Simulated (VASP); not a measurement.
# Ti2SnC (P6_3/mmc) in VASP: further runs

Runs on Ti2SnC. Level: PBEsol. Tasks: single point.

Everything below comes from runs of VASP 6.6.1. Logs are shortened: lines on timing, memory, paths and dates and some standing lists are left out, and cuts for length are marked.

## 1. The cell of the first run

The structure is hexagonal, space group P6_3/mmc (No. 194). Conventional cell: a = 3.006 Å, b = 3.006 Å, c = 13.079 Å, α = 90.00°, β = 90.00°, γ = 120.00°. Ti (site symmetry 3m) has 3 C at 2.06 Å and 3 Sn at 2.78 Å and 9 Ti at 2.81 to 3.01 Å within 3.1 Å. Within 3.8 Å of Sn (site symmetry -6m2) lie 6 Ti at 2.78 Å and 6 Sn at 3.01 Å and 6 C at 3.70 Å. Within 2.7 Å of C (site symmetry -3m) lie 6 Ti at 2.06 Å.

## 2. Single point, PBEsol (12.80 Å³/atom)

INCAR reads:

```
SYSTEM = Ti2SnC
  ALGO = Normal
  EDIFF = 1E-6
  ENCUT = 600
  GGA = PS
  GGA_COMPAT = .False.
  ISIF = 2
  ISMEAR = 0
  LASPH = .True.
  LCHARG = .False.
  LREAL = .False.
  LWAVE = .False.
  NBANDS = 52
  NELM = 120
  PREC = Accurate
  SIGMA = 0.1
```

KPOINTS reads:

```
k-points
0
Gamma
  12 12 4
  0 0 0
```

POSCAR reads:

```
Ti2SnC
1.0
    3.0064421474      0.0000000000      0.0000000000
   -1.5032210737      2.6036552747      0.0000000000
    0.0000000000      0.0000000000     13.0790833811
Ti Sn C
4 2 2
Direct
    0.3333333333      0.6666666667      0.0843642444
    0.3333333333      0.6666666667      0.4156357556
    0.6666666667      0.3333333333      0.5843642444
    0.6666666667      0.3333333333      0.9156357556
    0.3333333333      0.6666666667      0.7500000000
    0.6666666667      0.3333333333      0.2500000000
    0.0000000000      0.0000000000      0.0000000000
    0.0000000000      0.0000000000      0.5000000000
```

Potentials or basis: VASP PAW PBE potentials, release 64 (Ti_sv, Sn_d, C).

The run is started by

```console
$ cat potpaw_PBE.64/Ti_sv/POTCAR potpaw_PBE.64/Sn_d/POTCAR potpaw_PBE.64/C/POTCAR > POTCAR
$ mpirun -np 1 vasp_std > vasp.out
```

OUTCAR:

```text
SYSTEM = Ti2SnC
   EDIFF = 1E-6
   ENCUT = 600
   GGA = PS
   ISIF = 2
   ISMEAR = 0
   LASPH = .True.
   LREAL = .False.
   NELM = 120
   PREC = Accurate

 ion  position               nearest neighbor table
   1  0.333  0.667  0.084-   7 2.06   7 2.06   7 2.06   6 2.78   6 2.78   6 2.78   4 2.81   4 2.81
                             4 2.81
   2  0.333  0.667  0.416-   8 2.06   8 2.06   8 2.06   6 2.78   6 2.78   6 2.78   3 2.81   3 2.81
                             3 2.81
   3  0.667  0.333  0.584-   8 2.06   8 2.06   8 2.06   5 2.78   5 2.78   5 2.78   2 2.81   2 2.81
                             2 2.81
   4  0.667  0.333  0.916-   7 2.06   7 2.06   7 2.06   5 2.78   5 2.78   5 2.78   1 2.81   1 2.81
                             1 2.81
   5  0.333  0.667  0.750-   3 2.78   4 2.78   3 2.78   4 2.78   3 2.78   4 2.78
   6  0.667  0.333  0.250-   1 2.78   2 2.78   1 2.78   2 2.78   1 2.78   2 2.78
   7  0.000  0.000  0.000-   1 2.06   4 2.06   4 2.06   1 2.06   4 2.06   1 2.06
   8  0.000  0.000  0.500-   2 2.06   3 2.06   3 2.06   2 2.06   3 2.06   2 2.06

  LATTYP: Found a hexagonal cell.
 ALAT       =     3.0064421474
 C/A-ratio  =     4.3503525895

  Lattice vectors:

 A1 = (   3.0064421474,   0.0000000000,   0.0000000000)
 A2 = (  -1.5032210737,   2.6036552747,   0.0000000000)
 A3 = (   0.0000000000,   0.0000000000,  13.0790833811)

Analysis of symmetry for initial positions (statically):
=====================================================================
 Subroutine PRICEL returns:
 Original cell was already a primitive cell.

 Routine SETGRP: Setting up the symmetry group for a
 hexagonal supercell.

 Subroutine GETGRP returns: Found 24 space group operations
 (whereof 12 operations were pure point group operations)
 out of a pool of 24 trial point group operations.

The static configuration has the point symmetry D_3d.
 The point group associated with its full space group is D_6h.

Analysis of symmetry for dynamics (positions and initial velocities):
=====================================================================
 Subroutine PRICEL returns:
 Original cell was already a primitive cell.

 Routine SETGRP: Setting up the symmetry group for a
 hexagonal supercell.

 Subroutine GETGRP returns: Found 24 space group operations
 (whereof 12 operations were pure point group operations)
 out of a pool of 24 trial point group operations.

The dynamic configuration has the point symmetry D_3d.
 The point group associated with its full space group is D_6h.

 Subroutine INISYM returns: Found 24 space group operations
 (whereof 12 operations are pure point group operations),
 and found     1 'primitive' translations

----------------------------------------------------------------------------------------

                                     Primitive cell

  volume of cell :     102.3797

  direct lattice vectors                    reciprocal lattice vectors
     3.006442147  0.000000000  0.000000000     0.332619073  0.192037711  0.000000000
    -1.503221074  2.603655275  0.000000000     0.000000000  0.384075423  0.000000000
     0.000000000  0.000000000 13.079083381     0.000000000  0.000000000  0.076457957

  length of vectors
     3.006442147  3.006442147 13.079083381     0.384075423  0.384075423  0.076457957

  position of ions in fractional coordinates (direct lattice)
     0.333333333  0.666666667  0.084364244
     0.333333333  0.666666667  0.415635756
     0.666666667  0.333333333  0.584364244
     0.666666667  0.333333333  0.915635756
     0.333333333  0.666666667  0.750000000
     0.666666667  0.333333333  0.250000000
     0.000000000  0.000000000  0.000000000
     0.000000000  0.000000000  0.500000000

  ion indices of the primitive-cell ions
   primitive index   ion index
                 1           1
                 2           2
                 3           3
                 4           4
                 5           5
                 6           6
                 7           7
                 8           8

----------------------------------------------------------------------------------------

 KPOINTS: k-points

Automatic generation of k-mesh.
 Grid dimensions read from file:
 generate k-points for:   12   12    4

 Generating k-lattice:

  Cartesian coordinates                     Fractional coordinates (reciprocal lattice)
     0.027718256  0.016003143  0.000000000     0.083333333 -0.000000000  0.000000000
     0.000000000  0.032006285  0.000000000     0.000000000  0.083333333  0.000000000
     0.000000000  0.000000000  0.019114489     0.000000000  0.000000000  0.250000000

  Length of vectors
     0.032006285  0.032006285  0.019114489

  Shift w.r.t. Gamma in fractional coordinates (k-lattice)
     0.000000000  0.000000000  0.000000000

 Subroutine IBZKPT returns following result:
 ===========================================

 Found     57 irreducible k-points:

 Following reciprocal coordinates:
            Coordinates               Weight
  0.000000  0.000000  0.000000      1.000000
  0.083333 -0.000000  0.000000      6.000000
  0.166667  0.000000  0.000000      6.000000
  0.250000  0.000000  0.000000      6.000000
  0.333333  0.000000  0.000000      6.000000
  0.416667  0.000000  0.000000      6.000000
[... 16 lines left out ...]
  0.250000  0.000000  0.250000     12.000000
  0.333333  0.000000  0.250000     12.000000
 [... further k-points ...]
   k-points           NKPTS =     57   k-points in BZ     NKDIM =     57   number of bands    NBANDS=     52
   number of dos      NEDOS =    301   number of ions     NIONS =      8
   total plane-waves  NPLWV =  62208
   dimension x,y,z NGX =    24 NGY =   24 NGZ =  108
   dimension x,y,z NGXF=    48 NGYF=   48 NGZF=  216
   ions per type =               4   2   2
   NGX,Y,Z   is equivalent  to a cutoff of  13.27, 13.27, 13.73 a.u.
   NGXF,Y,Z  is equivalent  to a cutoff of  26.54, 26.54, 27.46 a.u.
 SYSTEM =  Ti2SnC
   PREC   = accura    normal or accurate (medium, high low for compatibility)
   ISTART =      0    job   : 0-new  1-cont  2-samecut
   ICHARG =      2    charge: 1-file 2-atom 10-const
   ISPIN  =      1    spin polarized calculation?
   LNONCOLLINEAR =      F non collinear calculations
   LSORBIT =      F    spin-orbit coupling
   LASPH  =      T    aspherical Exc in radial PAW
   ENCUT  =  600.0 eV  44.10 Ry    6.64 a.u.   6.00  6.00 26.12*2*pi/ulx,y,z
   NELM   =    120;   NELMIN=  2; NELMDL= -5     # of ELM steps
   EDIFF  = 0.1E-05   stopping-criterion for ELM
   LREAL  =      F    real-space projection
   EDIFFG = 0.1E-04   stopping-criterion for IOM
   NSW    =      0    number of steps for IOM
   IBRION =     -1    ionic relax: 0-MD 1-quasi-New 2-CG
   NFREE  =      0    steps in history (QN), initial steepest desc. (CG)
   ISIF   =      2    stress and relaxation
   ISYM   =      2    0-nonsym 1-usesym 2-fastsym
   POTIM  = 0.5000    time-step for ionic-motion
   TEBEG  =    0.0;   TEEND  =   0.0 temperature during run
   PSTRESS=    0.0 pullay stress
   NELECT =      84.0000    total number of electrons
   NUPDOWN=      -1.0000    fix difference up-down
   EMIN   =  10.00;   EMAX   =-10.00  energy-range for DOS
   EFERMI =   0.00;   METHOD = LEGACY
   ISMEAR =     0;   SIGMA  =   0.10  broadening in eV -4-tet -1-fermi 0-gaus
   EFERMI_NEDOS =   21; number of points for ismear=-14 and -15
   IALGO  =     38    algorithm
   IMIX   =      4    mixing-type and parameters
     AMIX     =   0.40;   BMIX     =  1.00
     AMIX_MAG =   1.60;   BMIX_MAG =  1.00
  volume/ion in A,a.u.               =      12.80        86.36
  Fermi-wavevector in a.u.,A,eV,Ry     =   1.532604  2.896202 31.958398  2.348876
  Thomas-Fermi vector in A             =   2.639787
   LORBIT       =      0    0 simple, 1 ext, 2 COOP (PROOUT), +10 PAW based schemes
   GGA     = PS    functional components
   LHFCALC =     F    Hartree Fock is set to
   AEXX    =    0.0000 exact exchange contribution
   IVDW    =     0    specifies the selected vdW correction
   LEPSILON=     F    determine dielectric tensor
   LRPA    =     F    only Hartree local field effects (RPA)
 non-spin polarized calculation
 Gauss-broadening in eV      SIGMA  =   0.10
  energy-cutoff  :      600.00
  volume of cell :      102.38
 maximum number of plane-waves:      3462
   NGX = 13   NGY = 13   NGZ = 53

 number of electron      84.0000019 magnetization

 Free energy of the ion-electron system (eV)
  ---------------------------------------------------
  ext. energy  EPLUGINS =         0.00000000
  ---------------------------------------------------
  free energy    TOTEN  =       -66.66868445 eV

  energy without entropy =      -66.65062469  energy(sigma->0) =      -66.65965457

 E-fermi :  11.6821     XC(G=0): -12.8031

 val. band max:       11.6792378358   @ k =   0.1667   0.1667   0.5000
 cond. band min:      11.7061309081   @ k =   0.0833   0.0833   0.2500
 fundamental gap:      0.0268930723
 Fermi energy:        11.6821007281

 k-point     1 :       0.0000    0.0000    0.0000
  band No.  band energies     occupation
      1     -44.7027      2.00000
      2     -44.7024      2.00000
      3     -44.5973      2.00000
      4     -44.5969      2.00000
      5     -21.4680      2.00000
      6     -21.4583      2.00000
[... 44 lines left out ...]
     51      14.2067      0.00000
     52      14.2067      0.00000

 k-point     2 :       0.0833   -0.0000    0.0000
  band No.  band energies     occupation
      1     -44.6969      2.00000
      2     -44.6966      2.00000
      3     -44.5946      2.00000
      4     -44.5943      2.00000
      5     -21.4583      2.00000
      6     -21.4494      2.00000
[... 44 lines left out ...]
     51      14.2769      0.00000
     52      14.2798      0.00000
[... 1153 lines left out ...]
     51      14.4289      0.00000
     52      14.6864      0.00000

 k-point    24 :       0.3333    0.0000    0.2500
  band No.  band energies     occupation
      1     -44.6328      2.00000
      2     -44.6327      2.00000
      3     -44.5717      2.00000
      4     -44.5716      2.00000
      5     -21.3853      2.00000
      6     -21.3846      2.00000
[... 44 lines left out ...]
     51      14.4254      0.00000
     52      14.4467      0.00000

 [... further k-points ...]

------------------------ aborting loop because EDIFF is reached ----------------------------------------

  FORCE on cell =-STRESS in cart. coord.  units (eV):
  Direction    XX          YY          ZZ          XY          YZ          ZX
  --------------------------------------------------------------------------------------
  -------------------------------------------------------------------------------------
  Total       16.2097537     16.2097537     16.1775071      0.0000000      0.0000000      0.0000000
  in kB      253.6724813    253.6724813    253.1678419      0.0000000      0.0000000      0.0000000
  external PRESSURE =     253.5042682 kB  Pullay stress =       0.0000000 kB

 VOLUME and BASIS-vectors are now :
 -----------------------------------------------------------------------------
  energy-cutoff  :      600.00
  volume of cell :      102.38
      direct lattice vectors                 reciprocal lattice vectors
     3.006442147  0.000000000  0.000000000     0.332619073  0.192037711  0.000000000
    -1.503221074  2.603655275  0.000000000     0.000000000  0.384075423  0.000000000
     0.000000000  0.000000000 13.079083381     0.000000000  0.000000000  0.076457957

 POSITION                                       TOTAL-FORCE (eV/Angst)
 -----------------------------------------------------------------------------------
     -0.00000      1.73577      1.10341         0.000000      0.000000      0.013761
     -0.00000      1.73577      5.43613         0.000000     -0.000000     -0.013761
      1.50322      0.86789      7.64295        -0.000000      0.000000      0.013761
      1.50322      0.86789     11.97568         0.000000     -0.000000     -0.013761
     -0.00000      1.73577      9.80931         0.000000     -0.000000     -0.000000
      1.50322      0.86789      3.26977        -0.000000      0.000000     -0.000000
      0.00000      0.00000      0.00000        -0.000000      0.000000     -0.000000
      0.00000      0.00000      6.53954        -0.000000      0.000000     -0.000000
 -----------------------------------------------------------------------------------
    total drift:                               -0.000000      0.000000     -0.000000

  FREE ENERGIE OF THE ION-ELECTRON SYSTEM (eV)
  ---------------------------------------------------
  free  energy   TOTEN  =       -66.6686844548 eV

  energy  without entropy=      -66.6506246876  energy(sigma->0) =      -66.65965457
```

Wall time 5 min (1 thread of AMD EPYC 9R45 (Zen 5), shared host); peak memory 0.41 GiB.

Results:

```
Free energy            : -66.6687 eV
Pressure               : 25.4 GPa
Largest force          : 0.014 eV/Å
Band gap on the k mesh : zero (bands 42 and 43 overlap by 1.32 eV)
```

Forces on the atoms (eV/Å):
```
Ti   0.000  0.000  0.014
Ti   0.000  0.000 -0.014
Ti   0.000  0.000  0.014
Ti   0.000  0.000 -0.014
Sn   0.000  0.000  0.000
Sn   0.000  0.000  0.000
C    0.000  0.000  0.000
C    0.000  0.000  0.000
```

Caveat: the cell stands under pressure; the PAW data sets were made with another functional, which shifts forces and pressure a little; spin-orbit coupling is left out, which moves the levels of the heavy elements.

## 3. Single point, PBEsol (13.23 Å³/atom)

This run uses another cell than the first one, of 13.23 Å³/atom.

INCAR reads:

```
SYSTEM = Ti2SnC
PREC = Accurate
ENCUT = 600
EDIFF = 1E-6
ISMEAR = 0
SIGMA = 0.1
LREAL = .False.
LASPH = .True.
NELM = 120
ALGO = Normal
ISIF = 2
LWAVE = .False.
LCHARG = .False.
GGA = PS
NBANDS = 52
GGA_COMPAT = .False.
```

KPOINTS reads:

```
Automatic mesh
0
Gamma
  12 12 4
  0 0 0
```

POSCAR reads:

```
Ti2SnC
1.0
    3.0422788874      0.0000000000      0.0000000000
   -1.5211394437      2.6346908019      0.0000000000
    0.0000000000      0.0000000000     13.2082014436
Ti Sn C
4 2 2
Direct
    0.3333333333      0.6666666667      0.0836022354
    0.3333333333      0.6666666667      0.4163977646
    0.6666666667      0.3333333333      0.5836022354
    0.6666666667      0.3333333333      0.9163977646
    0.3333333333      0.6666666667      0.7500000000
    0.6666666667      0.3333333333      0.2500000000
    0.0000000000      0.0000000000      0.0000000000
    0.0000000000      0.0000000000      0.5000000000
```

Potentials or basis: VASP PAW PBE potentials, release 64 (Ti_sv, Sn_d, C).

The run is started by

```console
$ cat potpaw_PBE.64/Ti_sv/POTCAR potpaw_PBE.64/Sn_d/POTCAR potpaw_PBE.64/C/POTCAR > POTCAR
$ mpirun -np 1 vasp_std > vasp.out
```

It took 4.6 min on 1 thread of AMD EPYC 9R45 (Zen 5), shared host; peak memory 0.42 GiB.

It converged, with:

| Property | Result |
| --- | --- |
| Free energy | -67.1337 eV |
| Pressure | 17.4 GPa |
| Largest force | 0.013 eV/Å |
| Band gap on the k mesh | zero (bands 42 and 43 overlap by 1.25 eV) |

Forces on the atoms (eV/Å):
```
Ti   0.000  0.000  0.013
Ti   0.000  0.000 -0.013
Ti   0.000  0.000  0.013
Ti   0.000  0.000 -0.013
Sn   0.000  0.000  0.000
Sn   0.000  0.000  0.000
C    0.000  0.000  0.000
C    0.000  0.000  0.000
```

Levels at points of the mesh, in eV from the Fermi level:
| k point | band 38 | band 39 | band 40 | band 41 | band 42 | band 43 | band 44 | band 45 | band 46 | band 47 |
| --- | --- | --- | --- | --- | --- | --- | --- | --- | --- | --- |
| (0.00, 0.00, 0.00) | -2.67 | 0.17 | 0.40 | 0.46 | 0.46 | 0.47 | 0.47 | 1.38 | 1.38 | 1.56 |
| (0.50, 0.00, 0.00) | -2.84 | -2.21 | -2.17 | -1.80 | -1.78 | 1.32 | 1.35 | 1.84 | 2.21 | 2.28 |
| (0.00, 0.00, 0.50) | -2.90 | 0.29 | 0.29 | 0.47 | 0.47 | 0.47 | 0.47 | 1.47 | 1.47 | 1.47 |
| (0.50, 0.00, 0.50) | -2.87 | -2.19 | -2.19 | -1.79 | -1.79 | 1.61 | 1.61 | 1.61 | 1.61 | 2.58 |

Caveat: the cell stands under pressure; the PAW data sets were made with another functional, which shifts forces and pressure a little; spin-orbit coupling is left out, which moves the levels of the heavy elements.

## 4. Single point, PBEsol

This run uses another cell than the first one, of 14.90 Å³/atom.

INCAR reads:

```
PREC     = Accurate       # precision mode
ENCUT    = 600            # plane-wave cutoff, eV
EDIFF    = 1E-6           # SCF threshold, eV
ISMEAR   = 0              # smearing method
SIGMA    = 0.1            # smearing width, eV
LREAL    = False          # projectors in reciprocal space
LASPH    = True           # aspherical terms in the spheres
NELM     = 120            # most SCF steps
ALGO     = Normal         # electronic algorithm
ISIF     = 2              # what is computed and relaxed
LWAVE    = False          # write WAVECAR
LCHARG   = True           # write CHGCAR
GGA      = PS             # functional
LELF     = True           # ELF
LVHAR    = True         
NBANDS   = 52             # bands
GGA_COMPAT= False
```

KPOINTS reads:

```
Automatic mesh
0
Gamma
  12 12 4
```

POSCAR reads:

```
Ti2SnC
1.0
    3.1701730170      0.0000000000      0.0000000000
   -1.5850865085      2.7454503671      0.0000000000
    0.0000000000      0.0000000000     13.6952021000
Ti Sn C
4 2 2
Direct
    0.3333333300      0.6666666700      0.0813436600
    0.3333333300      0.6666666700      0.4186563400
    0.6666666700      0.3333333300      0.5813436600
    0.6666666700      0.3333333300      0.9186563400
    0.3333333300      0.6666666700      0.7500000000
    0.6666666700      0.3333333300      0.2500000000
    0.0000000000      0.0000000000      0.0000000000
    0.0000000000      0.0000000000      0.5000000000
```

The run is started by

```console
$ cat potpaw_PBE.64/Ti_sv/POTCAR potpaw_PBE.64/Sn_d/POTCAR potpaw_PBE.64/C/POTCAR > POTCAR
$ mpirun -np 1 vasp_std > vasp.out
```

It took 6.3 min on 1 thread of AMD EPYC 9R45 (Zen 5), shared host; peak memory 0.49 GiB.

It converged, with:

| Quantity | Value |
| --- | --- |
| Free energy | -67.6268 eV |
| Pressure | -3.9 GPa |
| Largest force | 0.230 eV/Å |
| Band gap on the k mesh | zero (bands 42 and 43 overlap by 1.09 eV) |

Forces on the atoms (eV/Å):
```
Ti   0.000  0.000 -0.230
Ti   0.000  0.000  0.230
Ti   0.000  0.000 -0.230
Ti   0.000  0.000  0.230
Sn   0.000  0.000  0.000
Sn   0.000  0.000  0.000
C    0.000  0.000  0.000
C    0.000  0.000  0.000
```

Stress tensor (GPa, compression positive):
```
-4.16  0.00  0.00
 0.00 -4.16  0.00
 0.00  0.00 -3.41
```

Levels at points of the mesh, in eV from the Fermi level:
```
           k point  band 40  band 41  band 42  band 43  band 44  band 45
(0.00, 0.00, 0.00)     0.32     0.33     0.33     0.33     0.51     1.20
(0.50, 0.00, 0.00)    -1.99    -1.58    -1.55     1.10     1.20     1.51
(0.00, 0.00, 0.50)     0.33     0.33     0.33     0.43     0.43     1.27
(0.50, 0.00, 0.50)    -2.04    -1.56    -1.56     1.31     1.31     1.43
```

Caveat: the cell stands under tension; the PAW data sets were made with another functional, which shifts forces and pressure a little; spin-orbit coupling is left out, which moves the levels of the heavy elements.

[end of part 1 of 2]
